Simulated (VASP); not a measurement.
Crystal: HfTeSe.

```
CELL_PARAMETERS angstrom
3.88401 0.00000 0.00000
-1.94201 3.36365 0.00000
0.00000 0.00000 6.76958
ATOMIC_POSITIONS crystal
Hf 0.00000 0.00000 0.98177
Te 0.66667 0.33333 0.25072
Se 0.33333 0.66667 0.76752
```

The cell comes from a database or a generator and needn't be the stable form of this composition.

| Item | Value |
| --- | --- |
| Program | VASP 6.6.1 |
| Task | relaxation of cell and atoms |
| Functional | PBE |
| Dispersion | D3(BJ) |
| Potentials or basis | VASP PAW PBE potentials, release 64 (Hf_pv, Te, Se) |
| Cutoff | 600 eV |
| k mesh | 12 × 12 × 6 |
| Occupations | gaussian, width 0.1 eV |
| Spin | no spin polarisation |

At the start: pressure -1.3 GPa; volume 29.48 Å³/atom.

Question: How do energy, volume and symmetry change on relaxing?

Answer: Over 27 steps the energy falls by 24.4 meV/atom and the volume is 26.47 Å³/atom (-10.2 %); space group P3m1 (No. 156, to 0.05 Å).

Step by step:
| step | energy change (eV) | largest force (eV/Å) | pressure (GPa) | volume (Å³) |
| --- | --- | --- | --- | --- |
| 1 | 0.0000 | 0.2668 | -1.27 | 88.44 |
| 2 | -0.0177 | 0.4533 | 0.62 | 85.49 |
| 3 | -0.0177 | 0.4566 | 0.64 | 85.46 |
| 4 | -0.0318 | 0.3074 | 0.16 | 84.87 |
| 5 | -0.0360 | 0.1672 | -0.34 | 84.32 |
| 6 | -0.0441 | 0.1029 | -0.17 | 83.38 |
| 7 | -0.0548 | 0.3265 | 0.37 | 81.04 |
| 8 | -0.0617 | 0.2652 | 0.12 | 80.72 |
| 9 | -0.0712 | 0.1567 | -0.54 | 79.75 |
| 10 | -0.0726 | 0.0042 | 0.24 | 78.83 |
| 11 | -0.0728 | 0.0388 | 0.05 | 79.05 |
| 12 | -0.0728 | 0.0412 | 0.04 | 79.07 |
| 13 | -0.0729 | 0.0325 | 0.01 | 79.14 |
| 14 | -0.0730 | 0.0338 | -0.06 | 79.31 |
| 15 | -0.0730 | 0.0134 | 0.05 | 79.28 |
| 16 | -0.0730 | 0.0140 | 0.04 | 79.29 |
| 17 | -0.0730 | 0.0019 | 0.03 | 79.34 |
| 18 | -0.0730 | 0.0131 | 0.01 | 79.39 |
| 19 | -0.0730 | 0.0093 | 0.00 | 79.38 |
| 20 | -0.0730 | 0.0055 | 0.01 | 79.36 |
| 21 | -0.0730 | 0.0071 | 0.01 | 79.37 |
| 22 | -0.0730 | 0.0082 | 0.01 | 79.37 |
| 23 | -0.0731 | 0.0069 | -0.01 | 79.41 |
| 24 | -0.0731 | 0.0080 | -0.03 | 79.43 |
| 25 | -0.0731 | 0.0065 | -0.02 | 79.43 |
| 26 | -0.0731 | 0.0054 | -0.01 | 79.43 |
| 27 | -0.0731 | 0.0020 | 0.00 | 79.42 |

Final structure:
```
CELL_PARAMETERS angstrom
3.79253 0.00000 0.00000
-1.89626 3.28443 0.00000
0.00000 0.00000 6.37610
ATOMIC_POSITIONS crystal
Hf 0.00000 0.00000 0.98104
Te 0.66667 0.33333 0.27448
Se 0.33333 0.66667 0.74449
```

Time and hardware: the PBE+D3(BJ) cell relaxation behind this (3 atoms in its input) took 15 min of wall time on one MPI rank of Intel Xeon 6975P-C (Granite Rapids). Command: `mpirun -np 1 vasp_std > vasp.out`. The host was shared with other jobs.
